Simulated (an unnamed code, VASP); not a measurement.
# Cross-check of GaAs between VASP and the unnamed code

Wanted: the spread between two codes on one cell, functional and k mesh.

Main program and level: unnamed code; plane waves, with VASP 6.6.1 beside it; relaxation of cell and atoms at PBEsol and zone-centre phonons at r2SCAN.

**1. The starting structure**

It takes space group F-43m (No. 216, cubic). Conventional cell: a = 5.654 Å, b = 5.654 Å, c = 5.654 Å, α = 90.00°, β = 90.00°, γ = 90.00°. Nearest to As lie 4 Ga at 2.45 Å. Nearest to Ga lie 4 As at 2.45 Å. Farther neighbours are not listed.

**2. The unnamed code: relaxation of cell and atoms, PBEsol**

The unnamed code runs on its default PAW (the set named soft_2) files.

The relaxed volume is the usual yardstick between codes: its relative difference is about their pressure difference at one cell divided by the bulk modulus.

File input.yaml:

```yaml
crystal:
  lattice:
    - [0.0, 2.82685, 2.82685]
    - [2.82685, 0.0, 2.82685]
    - [2.82685, 2.82685, 0.0]
  atoms:
    - { symbol: As, position: [0.75, 0.75, 0.75] }
    - { symbol: Ga, position: [0.0, 0.0, 0.0] }
hamiltonian:
  xc: pbesol
  pseudopotentials: { kind: paw }
kpoints:
  mp_grid: { grid: [10, 10, 10] }
scf:
  occupations: { method: gaussian, width: 0.03 }
relax:
  f_tol: 0.01
  max_steps: 60
  cell: { stress_tol: 0.05 }
output:
  forces: true
  stress: true
  write_density: true
  write_potential: true
  elf: true
  volumetric_format: npy
```

Command:

```console
> dft run input.yaml --threads 4 --pin off --max-ram 9216MiB --backend cpu --events-out ev --progress --plain --runs-dir out
```

Numbers of over 12 decimals in the logs are rounded to 6 here.

What it wrote:

```text
Engine: dft, aarch64-unknown-linux-gnu
Pseudopotentials: kind: paw
Pseudopotential: As, paw, valence charge 15, recommended cutoff 420 eV (normal), As.paw
Pseudopotential: Ga, paw, valence charge 13, recommended cutoff 420 eV (normal), Ga.paw
Functional definition: PBEsol
  exchange = pbesol_x
  correlation = pbesol_c
Crystal: 2 atoms, lattice volume = 45.179 Å³
Basis set: ecut = 420 eV, 893 PW (Γ), exchange–correlation on 54×54×54 points (8 copies of the dense FFT grid, shifted against one another)
Bands: 18, of which v1, the nominal top of the filled ones, is band 14 counted from 1 (13 counted from 0)
Symmetry: 24 space group operations
Space group: F-43m (ITA 216), of the structure as read, at distance tolerance 3.6e-5 Å
k-points: 47 of 1000 (time reversal used)
Non-local potential: As, projectors of the file, l = 0: 2, l = 1: 2, l = 2: 3, l = 3: 1
Non-local potential: Ga, projectors of the file, l = 0: 2, l = 1: 2, l = 2: 3, l = 3: 1
PAW form: soft (Blöchl's): semilocal exchange-correlation on the pseudo side does not see the compensation charge
PAW frozen core: As, regenerated for the run's functional, and the local potential with it (the file was generated under x = pbe(κ = 0.804, μ = 0.219515), c = pbe(β = 0.066725))
PAW frozen core: Ga, regenerated for the run's functional, and the local potential with it (the file was generated under x = pbe(κ = 0.804, μ = 0.219515), c = pbe(β = 0.066725))
PAW one-centre angular grid: As, 590 points (default); XC on 64 Gauss nodes
PAW one-centre angular grid: Ga, 590 points (default); XC on 64 Gauss nodes
Initial density: superposition of atomic densities (neutral atoms: chi_scale 0, normalization atom), corrected by the library's trained network
Initial wavefunctions: pseudopotential atomic-orbital guess
Functional: x = pbesol(κ = 0.804, μ = 0.123457), c = pbesol(β = 0.046)
SCF iter   1: F=—  HF=-8556.861959 eV  |F-HF|=—  |Δ(HF+E_count)|=         —  Δρ=3.36e-3  dr2=8.16e-3  ethr=1.77e-3  ⟨swp⟩=6.0  Hψ=4026  notcnv=0
preconditioner: auto → none  [insulator: Δε(μ)=0.429 eV  Ē_g=15.399 eV  σ=0.030 eV  W_gap=1.00  n_scr=14 (ndim 8)  ℏωp=23.4 eV  f_vac=0.086  D(μ)=0.00/eV (n_scr^D=0)  ε∞_Penn≈3.3]
SCF iter   2: F=—  HF=-8556.858800 eV  |F-HF|=—  |Δ(HF+E_count)|=   3.16e-3  Δρ=1.19e-3  dr2=5.92e-4  ethr=2.92e-5  ⟨swp⟩=2.2  Hψ=1673  notcnv=0
SCF iter   3: F=—  HF=-8556.858832 eV  |F-HF|=—  |Δ(HF+E_count)|=   3.19e-5  Δρ=4.42e-4  dr2=9.12e-5  ethr=2.12e-6  ⟨swp⟩=2.0  Hψ=1269  notcnv=0
SCF iter   4: F=—  HF=-8556.858833 eV  |F-HF|=—  |Δ(HF+E_count)|=   1.57e-6  Δρ=2.14e-4  dr2=1.27e-5  ethr=3.26e-7  ⟨swp⟩=2.0  Hψ=1269  notcnv=0
SCF iter   5: F=—  HF=-8556.858839 eV  |F-HF|=—  |Δ(HF+E_count)|=   5.69e-6  Δρ=3.82e-5  dr2=3.68e-7  ethr=4.53e-8  ⟨swp⟩=2.0  Hψ=1269  notcnv=0
SCF iter   6: F=-8556.858839 eV  HF=-8556.858839 eV  |F-HF|=4.06e-10  |Δ(HF+E_count)|=   3.55e-7  Δρ=3.38e-6  dr2=3.64e-9  ethr=3.57e-10  ⟨swp⟩=7.9  Hψ=4639  notcnv=0
SCF 1 converged in 6 iterations: F = -8556.858839 eV  dr2 = 3.64e-9
  greatest PAW one-centre occupation: 0.999 electrons in one spin orbital (limit 2), on the As atom at site 0 (counted from 0), in its partial waves of l = 2
relax step   1: F+E_penalty+E_count = -8556.85883921 eV  Δ(F+E_penalty+E_count) = +0.000e0 eV  max|allowed force component| = 1.203e-16 eV/Å  Δτ_max = 0.0000 Å  P = +0.198 GPa  Ω = 45.179 Å³  (6 SCF iters, dr2 threshold 1.00e-7 eV, accepted)
[...]
relax step   2: F+E_penalty+E_count = -8556.85889594 eV  Δ(F+E_penalty+E_count) = -5.673e-5 eV  max|allowed force component| = 2.486e-17 eV/Å  Δτ_max = 0.0000 Å  P = +0.036 GPa  Ω = 45.284 Å³  energy of the carried Pulay correction = -1.969e-5 eV  (3 SCF iters, dr2 threshold 9.79e-8 eV, accepted)
[...]
relax step   3: F+E_penalty+E_count = -8556.85891980 eV  Δ(F+E_penalty+E_count) = -2.386e-5 eV  max|allowed force component| = 2.125e-17 eV/Å  Δτ_max = 0.0000 Å  P = +0.035 GPa  Ω = 45.284 Å³  stress off target by 3.55e-2 GPa  SCF on the basis re-selected at this cell (its energy is not comparable with the rows above)  (5 SCF iters)
basis re-selected at this cell: Δ(F+E_penalty+E_count) = -2.386e-5 eV, ΔP = -0.000 GPa vs the last step (what re-selecting the basis moved, of the pressure what is left beyond the Pulay correction that the steps carried, after the strain that the cell walked since its last selection, with what the two solves' SCF thresholds leave and, on support functions, any second-order correction that the steps lacked; it is no m [...]
SCF converged after 5 iterations
Free energy (F): -8556.858920 eV
Harris-Foulkes:  -8556.858920 eV  (|F-HF|=0.00e0)
Internal energy: -8556.858920 eV  (E = F + TS)
E sigma→0 (E₀):  -8556.858920 eV
Fermi energy:    8.231537 eV
--- Per-component energies (eV) ---
  E_band       = -316.998722
  E_kinetic    = 219.358206
  E_local      = -3922.207042  (includes V_loc(G=0)·N_el)
  E_nonlocal   = -242.303481
  E_hartree    = 1973.057520
  E_xc         = -147.230679
  E_vxc        = -137.414973  (∫ρ·V_xc dr)
  E_paw        = -3742.722452  (= ΣΔE_a)
  E_vpaw       = -180.546439  (= ΣTr[D̂ρ^β])
  E_aug_tail   = -0.000137  (compensation charges beyond the density's cutoff)
  E_ewald      = -2696.640261
  E_core_change = 1.829407  (= ΣΔE_core)
  E_smearing   = -0.000000  (= −TS)
  E_closure    = 0.000000  (closes the sum)
  Σ components = -8556.858920   (vs F -8556.858920, Δ=0.00e0)
--- Forces (eV/Å), atoms counted from 1 ---
  atom   1  As     0.00000000    -0.00000000    -0.00000000
  atom   2  Ga    -0.00000000    -0.00000000     0.00000000
  max |Σ_I F_I| component: 4.54e-17 eV/Å
--- Stress (GPa, compression-positive) ---
        0.035492      -0.000000      -0.000000
       -0.000000       0.035492       0.000000
       -0.000000       0.000000       0.035492
  P = ⅓ Tr σ = 0.0355 GPa (0.355 kbar)
--- Band table (eV; the first three rows and the last of 47) ---
  k-point 0: bands = [... 10 lower, -4.7177, 8.0180, 8.0180, 8.0180, 8.4428, 11.7183, 11.7183, 11.7183]
  k-point 1: bands = [... 10 lower, -4.6001, 6.4783, 7.8587, 7.8587, 9.4319, 11.9522, 11.9543, 11.9543]
  k-point 2: bands = [... 10 lower, -4.2623, 4.6967, 7.5156, 7.5156, 9.5327, 12.4135, 12.4135, 13.0982]
  k-point 46: bands = [... 10 lower, -2.1641, 1.3612, 4.5342, 4.7069, 11.8484, 12.0074, 14.2495, 14.6371]
--- Relaxed structure (2 steps of the walk, 2 accepted, 1 SCFs on fresh bases) ---
  F+E_penalty+E_count = -8556.85891980 eV   max|allowed force component| = 2.125e-17 eV/Å   (the final SCF, on the basis selected at the relaxed cell)
  cell:  # Å, volume = 45.2842 Å³
    - [0, 2.829038, 2.829038]
    - [2.829038, 0, 2.829038]
    - [2.829038, 2.829038, 0]
  atoms:
    - { symbol: As, position: [0.75, 0.75, 0.75] }
    - { symbol: Ga, position: [0, 0, 0] }
```

Elapsed: 2.3 s, on 4 threads of Arm Neoverse V2, shared host; peak memory 0.39 GiB; 8.3 s of CPU time.

**3. VASP: relaxation of cell and atoms, PBEsol**

The same cell, functional, mesh and smearing now go to VASP, with its own data sets and cutoff.

Lines of VASP's logs that name or quote its potential files are left out.

File INCAR:

```
SYSTEM = GaAs
PREC = Accurate
ENCUT = 450
EDIFF = 1E-07
NELM = 100
ISMEAR = 0
SIGMA = 0.03
LREAL = .FALSE.
ALGO = Normal
GGA = PS
NBANDS = 15
LORBIT = 11
LWAVE = .FALSE.
LCHARG = .FALSE.
KPAR = 4
IBRION = 2
NSW = 50
ISIF = 3
EDIFFG = -0.002
```

File POSCAR:

```
GaAs
1.0
    0.0000000000      2.8268500000      2.8268500000
    2.8268500000      0.0000000000      2.8268500000
    2.8268500000      2.8268500000      0.0000000000
As Ga
1 1
Direct
    0.7500000000      0.7500000000      0.7500000000
    0.0000000000      0.0000000000      0.0000000000
```

File KPOINTS:

```
Automatic mesh
0
Gamma
10 10 10
0 0 0
```

Potentials, in the order of the species: As and Ga_d (PBE family, release 64).

Command:

```console
> mpirun -np 4 vasp_std
```

What it wrote:

```text
[banner, memory and clock lines left out]
running    4 mpi-ranks, on    1 nodes
 distrk:  each k-point on    1 cores,    4 groups
 distr:  one band on    1 cores,    1 groups

 POSCAR found type information on POSCAR AsGa
 POSCAR found :  2 types and       2 ions
|                                                                             |
|               ----> ADVICE to this user running VASP <----                  |
|                                                                             |
|     You enforced a specific xc type in the INCAR file but a different       |
|     [... a line on the potential file left out ...]
|     I HOPE YOU KNOW WHAT YOU ARE DOING!                                     |
|                                                                             |

 LDA part: xc-table for (Slater+PW92), standard interpolation
 POSCAR, INCAR and KPOINTS ok, starting setup
 FFT: planning ... GRIDC
 FFT: planning ... GRID_SOFT
 FFT: planning ... GRID
 WAVECAR not read
 entering main loop
       N       E                     dE             d eps       ncg     rms          rms(c)
DAV:   1     0.767404449505E+02    0.76740E+02   -0.84655E+03  1466   0.150E+03
DAV:   2    -0.325421620421E+01   -0.79995E+02   -0.76701E+02  1543   0.295E+02
DAV:   3    -0.920128254865E+01   -0.59471E+01   -0.59241E+01  1739   0.660E+01
DAV:   4    -0.928868933387E+01   -0.87407E-01   -0.87393E-01  1582   0.884E+00
DAV:   5    -0.928998784849E+01   -0.12985E-02   -0.12985E-02  1880   0.970E-01    0.294E+00
DAV:   6    -0.912333984585E+01    0.16665E+00   -0.23802E-01  2120   0.973E+00    0.173E+00
DAV:   7    -0.909168126689E+01    0.31659E-01   -0.60565E-02  2174   0.215E+00    0.538E-01
DAV:   8    -0.908984161849E+01    0.18396E-02   -0.93310E-03  1690   0.116E+00    0.102E-01
DAV:   9    -0.909000148393E+01   -0.15987E-03   -0.70035E-04  1783   0.343E-01    0.426E-02
DAV:  10    -0.909003162769E+01   -0.30144E-04   -0.52221E-05  2069   0.731E-02    0.228E-02
DAV:  11    -0.909005195730E+01   -0.20330E-04   -0.24122E-05  1578   0.514E-02    0.238E-03
DAV:  12    -0.909005199975E+01   -0.42447E-07   -0.83476E-07  1800   0.144E-02
   1 F= -.90900520E+01 E0= -.90900520E+01  d E =-.909005E+01
 curvature:   0.00 expect dE= 0.000E+00 dE for cont linesearch  0.000E+00
 trial: gam= 0.00000 g(F)=  0.644E-47 g(S)=  0.404E-03 ort = 0.000E+00 (trialstep = 0.100E+01)
 search vector abs. value=  0.404E-03
 bond charge predicted
       N       E                     dE             d eps       ncg     rms          rms(c)
DAV:   1    -0.909467439958E+01   -0.46224E-02   -0.55793E-02  1788   0.440E+00    0.385E-01
DAV:   2    -0.909115754299E+01    0.35169E-02   -0.57679E-03  1760   0.164E+00    0.176E-01
DAV:   3    -0.909026980636E+01    0.88774E-03   -0.95536E-04  1830   0.586E-01    0.386E-02
DAV:   4    -0.909018750349E+01    0.82303E-04   -0.94490E-05  1648   0.131E-01    0.134E-02
DAV:   5    -0.909017481277E+01    0.12691E-04   -0.71576E-06  1768   0.357E-02    0.286E-03
DAV:   6    -0.909017465581E+01    0.15696E-06   -0.46511E-07  1751   0.892E-03    0.171E-03
DAV:   7    -0.909017469160E+01   -0.35784E-07   -0.79866E-08  1013   0.512E-03
   2 F= -.90901747E+01 E0= -.90901747E+01  d E =-.122692E-03
 trial-energy change:   -0.000123  1 .order   -0.000125   -0.000404    0.000153
 step:   0.7191(harm=  0.7249)  dis= 0.00000  next Energy=    -9.090196 (dE=-0.144E-03)
 bond charge predicted
       N       E                     dE             d eps       ncg     rms          rms(c)
DAV:   1    -0.909055300666E+01   -0.37835E-03   -0.43816E-03  1788   0.122E+00    0.109E-01
DAV:   2    -0.909027438500E+01    0.27862E-03   -0.46182E-04  1760   0.476E-01    0.494E-02
DAV:   3    -0.909020578338E+01    0.68602E-04   -0.72896E-05  1830   0.162E-01    0.111E-02
DAV:   4    -0.909019966557E+01    0.61178E-05   -0.72988E-06  1598   0.355E-02    0.377E-03
DAV:   5    -0.909019885966E+01    0.80590E-06   -0.56794E-07  1704   0.101E-02    0.786E-04
DAV:   6    -0.909019885756E+01    0.21037E-08   -0.28928E-08   845   0.221E-03
   3 F= -.90901989E+01 E0= -.90901989E+01  d E =-.146858E-03
 curvature:  -0.36 expect dE=-0.178E-06 dE for cont linesearch -0.178E-06
 trial: gam=-0.03369 g(F)=  0.119E-46 g(S)=  0.492E-06 ort = 0.141E-04 (trialstep = 0.944E+00)
 search vector abs. value=  0.700E-09
 reached required accuracy - stopping structural energy minimisation
```

Parts of OUTCAR (step 3):

```text
ion  position               nearest neighbor table
   1  0.750  0.750  0.750-   2 2.45   2 2.45   2 2.45   2 2.45
   2  0.000  0.000  0.000-   1 2.45   1 2.45   1 2.45   1 2.45

  LATTYP: Found a face centered cubic cell.
 ALAT       =     5.6537000000

 Subroutine GETGRP returns: Found 24 space group operations
 (whereof 24 operations were pure point group operations)

The static configuration has the point symmetry T_d .

 Found     47 irreducible k-points:

   k-points           NKPTS =     47   k-points in BZ     NKDIM =     47   number of bands    NBANDS=     15

   dimension x,y,z NGX =    28 NGY =   28 NGZ =   28
   dimension x,y,z NGXF=    56 NGYF=   56 NGZF=   56

   ENCUT  =  450.0 eV  33.07 Ry    5.75 a.u.   6.91  6.91  6.91*2*pi/ulx,y,z

   NELECT =      18.0000    total number of electrons

 k-points in reciprocal lattice and weights: Automatic mesh
   0.00000000  0.00000000  0.00000000       0.001
   0.10000000  0.00000000  0.00000000       0.008
   0.20000000  0.00000000  0.00000000       0.008
   0.30000000  0.00000000  0.00000000       0.008
   0.40000000  0.00000000  0.00000000       0.008
   0.50000000  0.00000000  0.00000000       0.004
   0.10000000  0.10000000  0.00000000       0.006
   0.20000000  0.10000000  0.00000000       0.024
   0.30000000  0.10000000  0.00000000       0.024
[...]
-0.30000000  0.40000000  0.20000000       0.024
  -0.30000000  0.50000000  0.20000000       0.012

 average (electrostatic) potential at core
       1 -50.2491       2 -66.2572

 E-fermi :   3.9615

 k-point     1 :       0.0000    0.0000    0.0000
  band No.  band energies     occupation
    ...
      5     -10.9206      2.00000
      6      -8.9575      2.00000
      7       3.7674      2.00000
      8       3.7674      2.00000
      9       3.7674      2.00000
     10       4.1938      0.00000
     11       7.4560      0.00000
     12       7.4560      0.00000
     13       7.4560      0.00000
     14      11.1457      0.00000
    ...

 k-point     2 :       0.1000    0.0000    0.0000
  band No.  band energies     occupation
    ...
      5     -10.9208      2.00000
      6      -8.8399      2.00000
      7       2.2279      2.00000
      8       3.6078      2.00000
      9       3.6078      2.00000
     10       5.1806      0.00000
     11       7.6920      0.00000
     12       7.6920      0.00000
     13       7.6922      0.00000
     14      11.8085      0.00000
    ...

 k-point     3 :       0.2000    0.0000    0.0000
  band No.  band energies     occupation
    ...
      5     -10.9207      2.00000
      6      -8.5022      2.00000
      7       0.4457      2.00000
      8       3.2643      2.00000
      9       3.2643      2.00000
     10       5.2780      0.00000
     11       8.1513      0.00000
     12       8.1513      0.00000
     13       8.8418      0.00000
     14      12.6616      0.00000
    ...

  Total        0.0026084      0.0026084      0.0026084      0.0000000      0.0000000      0.0000000
  in kB        0.0921427      0.0921427      0.0921427      0.0000000      0.0000000      0.0000000
  external PRESSURE =       0.0921427 kB  Pullay stress =       0.0000000 kB

  energy-cutoff  :      450.00
  volume of cell :       45.36
      direct lattice vectors                 reciprocal lattice vectors
     0.000000000  2.830513917  2.830513917    -0.176646367  0.176646367  0.176646367
     2.830513917  0.000000000  2.830513917     0.176646367 -0.176646367  0.176646367
     2.830513917  2.830513917 -0.000000000     0.176646367  0.176646367 -0.176646367

 POSITION                                       TOTAL-FORCE (eV/Angst)
 -----------------------------------------------------------------------------------
      4.24577      4.24577      4.24577        -0.000000     -0.000000     -0.000000
      0.00000      0.00000      0.00000         0.000000      0.000000      0.000000
 -----------------------------------------------------------------------------------
    total drift:                               -0.000001     -0.000001     -0.000000

  FREE ENERGIE OF THE ION-ELECTRON SYSTEM (eV)
  ---------------------------------------------------
  free  energy   TOTEN  =        -9.0901988576 eV

  energy  without entropy=       -9.0901988576  energy(sigma->0) =       -9.09019886

 reached required accuracy - stopping structural energy minimisation

 total charge
# of ion       s       p       d       tot
------------------------------------------
    1        1.213   1.587   0.031   2.831
    2        0.884   0.799   9.994  11.677
--------------------------------------------------
tot          2.097   2.386  10.025  14.507

[... 3 further parts left out ...]
```

CONTCAR:

```
GaAs
   1.00000000000000
     0.0000000000000000    2.8305139168717202    2.8305139168717202
     2.8305139168717202    0.0000000000000000    2.8305139168717202
     2.8305139168717202    2.8305139168717202   -0.0000000000000000
  As              Ga
     1     1
Direct
     0.7500000000000000    0.7500000000000000    0.7500000000000000
     0.0000000000000000    0.0000000000000000    0.0000000000000000
```

(Part 1 of 2 ends here.)

[Lines on the potential files, build, host, timing and source positions are cut from VASP's logs without a mark.]

[Logs are printed without paths, hosts, clocks, repeated set-up lines and the standing remarks that a program may print on its own settings, such as how far it seeks lower states.]

[Hosts, paths, dates, database ids (printed as entryN), source tags and the programs' standing remarks are cut or masked in the printed files.]
